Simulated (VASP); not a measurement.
# SbAs (R-3m) in VASP: a series of runs, part 3 of 5

VASP 6.6.1. The steps go on from the part before.

### Step 4. Electric field gradients, PBEsol (25.09 Å³/atom)

This run uses another cell than the first one, of 25.09 Å³/atom.

INCAR reads:

```
SYSTEM = SbAs
PREC = Accurate
ENCUT = 520
EDIFF = 1E-8
ISMEAR = -1
SIGMA = 0.05
LREAL = .False.
LASPH = .True.
NELM = 60
ALGO = Normal
ISIF = 2
LWAVE = .False.
LCHARG = .False.
GGA = PS
LEFG = .True.
NBANDS = 12
```

KPOINTS reads:

```
regular mesh
0
Gamma
  11 11 11
  0 0 0
```

POSCAR reads:

```
SbAs
1.0
    2.0060172087      1.1581745754      3.6002485385
   -2.0060172087      1.1581745754      3.6002485385
    0.0000000000     -2.3163491509      3.6002485385
Sb As
1 1
Direct
    0.5000000000      0.5000000000      0.5000000000
    0.0000000000      0.0000000000      0.0000000000
```

Potentials or basis: VASP PAW PBE potentials, release 64 (Sb, As).

On the command line:

```sh
$ cat potpaw_PBE.64/Sb/POTCAR potpaw_PBE.64/As/POTCAR > POTCAR
$ mpirun -np 1 vasp_std > vasp.out
```

OUTCAR:

```text
SYSTEM = SbAs
   PREC = Accurate
   ENCUT = 520
   EDIFF = 1E-8
   ISMEAR = -1
   LREAL = .False.
   LASPH = .True.
   NELM = 60
   ISIF = 2
   GGA = PS

 ion  position               nearest neighbor table
   1  0.500  0.500  0.500-   2 2.93   2 2.93   2 2.93   2 2.93   2 2.93   2 2.93
   2  0.000  0.000  0.000-   1 2.93   1 2.93   1 2.93   1 2.93   1 2.93   1 2.93

  LATTYP: Found a trigonal (rhomboedric) cell.
 ALAT       =     4.2810352635
 COS(alpha) =     0.5608613182

  Lattice vectors:

 A1 = (   2.0060172087,   1.1581745754,   3.6002485385)
 A2 = (  -2.0060172087,   1.1581745754,   3.6002485385)
 A3 = (   0.0000000000,  -2.3163491509,   3.6002485385)

Analysis of symmetry for initial positions (statically):
=====================================================================
 Subroutine PRICEL returns:
 Original cell was already a primitive cell.

 Routine SETGRP: Setting up the symmetry group for a
 trigonal (rhombohedral) supercell.

 Subroutine GETGRP returns: Found 12 space group operations
 (whereof 12 operations were pure point group operations)
 out of a pool of 12 trial point group operations.

The static configuration has the point symmetry D_3d.

Analysis of symmetry for dynamics (positions and initial velocities):
=====================================================================
 Subroutine PRICEL returns:
 Original cell was already a primitive cell.

 Routine SETGRP: Setting up the symmetry group for a
 trigonal (rhombohedral) supercell.

 Subroutine GETGRP returns: Found 12 space group operations
 (whereof 12 operations were pure point group operations)
 out of a pool of 12 trial point group operations.

The dynamic configuration has the point symmetry D_3d.

 Subroutine INISYM returns: Found 12 space group operations
 (whereof 12 operations are pure point group operations),
 and found     1 'primitive' translations

----------------------------------------------------------------------------------------

                                     Primitive cell

  volume of cell :      50.1871

  direct lattice vectors                    reciprocal lattice vectors
     2.006017209  1.158174575  3.600248538     0.249250105  0.143904615  0.092586201
    -2.006017209  1.158174575  3.600248538    -0.249250105  0.143904615  0.092586201
     0.000000000 -2.316349151  3.600248538     0.000000000 -0.287809230  0.092586201

  length of vectors
     4.281035264  4.281035264  4.281035264     0.302334844  0.302334844  0.302334844

  position of ions in fractional coordinates (direct lattice)
     0.500000000  0.500000000  0.500000000
     0.000000000  0.000000000  0.000000000

  ion indices of the primitive-cell ions
   primitive index   ion index
                 1           1
                 2           2

----------------------------------------------------------------------------------------

 KPOINTS: regular mesh

Automatic generation of k-mesh.
 Grid dimensions read from file:
[... 75 lines left out ...]
   PSTRESS=    0.0 pullay stress
   NELECT =      10.0000    total number of electrons
   NUPDOWN=      -1.0000    fix difference up-down
   EMIN   =  10.00;   EMAX   =-10.00  energy-range for DOS
   EFERMI =   0.00;   METHOD = LEGACY
   ISMEAR =    -1;   SIGMA  =   0.05  broadening in eV -4-tet -1-fermi 0-gaus
   EFERMI_NEDOS =   21; number of points for ismear=-14 and -15
   IALGO  =     38    algorithm
   IMIX   =      4    mixing-type and parameters
     AMIX     =   0.40;   BMIX     =  1.00
     AMIX_MAG =   1.60;   BMIX_MAG =  1.00
  volume/ion in A,a.u.               =      25.09       169.34
  Fermi-wavevector in a.u.,A,eV,Ry     =   0.956190  1.806936 12.439788  0.914299
  Thomas-Fermi vector in A             =   2.085095
   LORBIT       =      0    0 simple, 1 ext, 2 COOP (PROOUT), +10 PAW based schemes
   GGA     = PS    functional components
   LHFCALC =     F    Hartree Fock is set to
   AEXX    =    0.0000 exact exchange contribution
   IVDW    =     0    specifies the selected vdW correction
   LEPSILON=     F    determine dielectric tensor
   LRPA    =     F    only Hartree local field effects (RPA)
 non-spin polarized calculation
  energy-cutoff  :      520.00
  volume of cell :       50.19
 maximum number of plane-waves:      1382
   NGX = 15   NGY = 15   NGZ = 15

 number of electron      10.0000001 magnetization

 Free energy of the ion-electron system (eV)
  ---------------------------------------------------
  ext. energy  EPLUGINS =         0.00000000
  ---------------------------------------------------
  free energy    TOTEN  =        -9.56288671 eV

  energy without entropy =       -9.55502090  energy(sigma->0) =       -9.55895381

 E-fermi :   6.3431     XC(G=0): -10.0475

 val. band max:        6.3313160086   @ k =  -0.4545   0.4545   0.3636
 cond. band min:       6.3574887534   @ k =   0.4545   0.0000   0.0000
 fundamental gap:      0.0261727448
 Fermi energy:         6.3431464406

 k-point     1 :       0.0000    0.0000    0.0000
  band No.  band energies     occupation
      1      -7.0833      2.00000
      2       1.2501      2.00000
      3       3.8876      2.00000
      4       5.0856      2.00000
      5       5.0856      2.00000
      6       9.9469      0.00000
      7       9.9469      0.00000
      8      10.3798      0.00000
      9      11.0485      0.00000
     10      12.1898      0.00000
     11      12.1898      0.00000
     12      14.1102      0.00000
[... 331 lines left out ...]
 k-point    24 :      -0.1818    0.1818    0.0000
  band No.  band energies     occupation
      1      -6.0236      2.00000
      2      -1.1329      2.00000
      3       3.1222      2.00000
      4       5.4402      2.00000
      5       6.3087      1.33105
      6       6.4241      0.33072
      7       6.4999      0.08330
      8      10.7616      0.00000
      9      11.8900      0.00000
     10      12.5727      0.00000
     11      15.4392      0.00000
     12      16.1510      0.00000

 [... further k-points ...]
[... 5 lines left out ...]
  --------------------------------------------------------------------------------------
  -------------------------------------------------------------------------------------
  Total       -0.6532960     -0.6532960     -1.8751910     -0.0000000      0.0000000      0.0000000
  in kB      -20.8558643    -20.8558643    -59.8637155     -0.0000000      0.0000000      0.0000000
  external PRESSURE =     -33.8584813 kB  Pullay stress =       0.0000000 kB

 VOLUME and BASIS-vectors are now :
 -----------------------------------------------------------------------------
  energy-cutoff  :      520.00
  volume of cell :       50.19
      direct lattice vectors                 reciprocal lattice vectors
     2.006017209  1.158174575  3.600248538     0.249250105  0.143904615  0.092586201
    -2.006017209  1.158174575  3.600248538    -0.249250105  0.143904615  0.092586201
     0.000000000 -2.316349151  3.600248538     0.000000000 -0.287809230  0.092586201

 POSITION                                       TOTAL-FORCE (eV/Angst)
 -----------------------------------------------------------------------------------
      0.00000     -0.00000      5.40037         0.000000     -0.000000      0.000000
      0.00000      0.00000      0.00000        -0.000000      0.000000      0.000000
 -----------------------------------------------------------------------------------
    total drift:                               -0.000000     -0.000000     -0.000000

  FREE ENERGIE OF THE ION-ELECTRON SYSTEM (eV)
  ---------------------------------------------------
  free  energy   TOTEN  =        -9.5628867137 eV

  energy  without entropy=       -9.5550208995  energy(sigma->0) =       -9.55895381

 Electric field gradients (V/A^2)
---------------------------------------------------------------------
 ion       V_xx      V_yy      V_zz      V_xy      V_xz      V_yz
---------------------------------------------------------------------
   1     -12.484   -12.484    24.968    -0.000    -0.000     0.000
   2     -19.404   -19.404    38.808    -0.000     0.000     0.000
---------------------------------------------------------------------

 Electric field gradients after diagonalization (V/A^2)
 (convention: |V_zz| > |V_xx| > |V_yy|)
----------------------------------------------------------------------
 ion       V_xx      V_yy      V_zz     asymmetry (V_yy - V_xx)/ V_zz
----------------------------------------------------------------------
   1     -12.484   -12.484    24.968       0.000
   2     -19.404   -19.404    38.808       0.000
----------------------------------------------------------------------

           NMR quadrupolar parameters

 Cq : quadrupolar parameter    Cq=e*Q*V_zz/h
 eta: asymmetry parameters     (V_yy - V_xx)/ V_zz
 Q  : nuclear electric quadrupole moment in mb (millibarn)
----------------------------------------------------------------------
 ion       Cq(MHz)       eta       Q (mb)
----------------------------------------------------------------------
   1       0.060       0.000       1.000
   2       0.094       0.000       1.000
----------------------------------------------------------------------
```

OSZICAR:

```text
N       E                     dE             d eps       ncg     rms          rms(c)
DAV:   1     0.238697480257E+02    0.23870E+02   -0.39009E+03  3504   0.685E+02
DAV:   2    -0.814555947665E+01   -0.32015E+02   -0.30890E+02  4824   0.104E+02
DAV:   3    -0.962318815706E+01   -0.14776E+01   -0.14628E+01  4296   0.216E+01
DAV:   4    -0.963396378035E+01   -0.10776E-01   -0.10774E-01  4048   0.222E+00
DAV:   5    -0.963404854207E+01   -0.84762E-04   -0.84761E-04  4304   0.221E-01    0.277E+00
DAV:   6    -0.956389965758E+01    0.70149E-01   -0.32150E-01  3868   0.171E+00    0.164E+00
DAV:   7    -0.956357250261E+01    0.32715E-03   -0.19067E-02  4344   0.713E-01    0.692E-01
DAV:   8    -0.956291927238E+01    0.65323E-03   -0.18161E-03  3816   0.191E-01    0.916E-02
DAV:   9    -0.956288692248E+01    0.32350E-04   -0.44731E-04  4028   0.872E-02    0.453E-02
DAV:  10    -0.956288632272E+01    0.59975E-06   -0.41081E-05  4048   0.356E-02    0.592E-03
DAV:  11    -0.956288696153E+01   -0.63880E-06   -0.12794E-06  4324   0.753E-03    0.241E-03
DAV:  12    -0.956288669654E+01    0.26499E-06   -0.76164E-08  4160   0.169E-03    0.125E-04
DAV:  13    -0.956288668434E+01    0.12199E-07   -0.35198E-09  2680   0.344E-04    0.228E-04
DAV:  14    -0.956288670482E+01   -0.20485E-07   -0.82545E-10  2204   0.147E-04    0.919E-05
DAV:  15    -0.956288671367E+01   -0.88522E-08   -0.73607E-11  2092   0.611E-05
   1 F= -.95628867E+01 E0= -.95589538E+01  d E =-.786581E-02
```

stdout:

```text
POSCAR found type information on POSCAR SbAs
 POSCAR found :  2 types and       2 ions
 scaLAPACK will be used
 -----------------------------------------------------------------------------
|                                                                             |
|                                                                             |
|     You enforced a specific xc type in the INCAR file but a different       |
|     I HOPE YOU KNOW WHAT YOU ARE DOING!                                     |
|                                                                             |
 -----------------------------------------------------------------------------

 LDA part: xc-table for (Slater+PW92), standard interpolation
 POSCAR, INCAR and KPOINTS ok, starting setup
 FFT: planning ... GRIDC
 FFT: planning ... GRID_SOFT
 FFT: planning ... GRID
 WAVECAR not read
 entering main loop
ion   1

ion   2
```

Run time: 32 s. Hardware: 1 thread of Intel Xeon 6975P-C (Granite Rapids), shared host; peak memory 0.24 GiB.

What came out:

- Free energy: -9.5629 eV
- Pressure: -3.4 GPa
- Band gap on the k mesh: zero (bands 5 and 6 overlap by 0.94 eV)
- Largest electric field gradient by atom: Sb +25.0; As +38.8 V/Å²

Stress tensor (GPa, compression positive):
```
-2.09  0.00  0.00
 0.00 -2.09  0.00
 0.00  0.00 -5.99
```

Electric field gradients, principal values (V/Å²):
```tsv
atom	least	middle	greatest (by size)
1 Sb	-12.484	-12.484	24.968
2 As	-19.404	-19.404	38.808
```

Caveat: the cell stands under tension; without QUAD_EFG the Cq values of the log hold for a quadrupole moment of 1 mb, not for the nuclei; the PAW data sets were made with another functional, which shifts forces and pressure a little; spin-orbit coupling is left out, which moves the levels of the heavy elements.

(Continued in part 4 of 5.)

The gap in the log of VASP goes by the Fermi energy; the results here count the filled bands.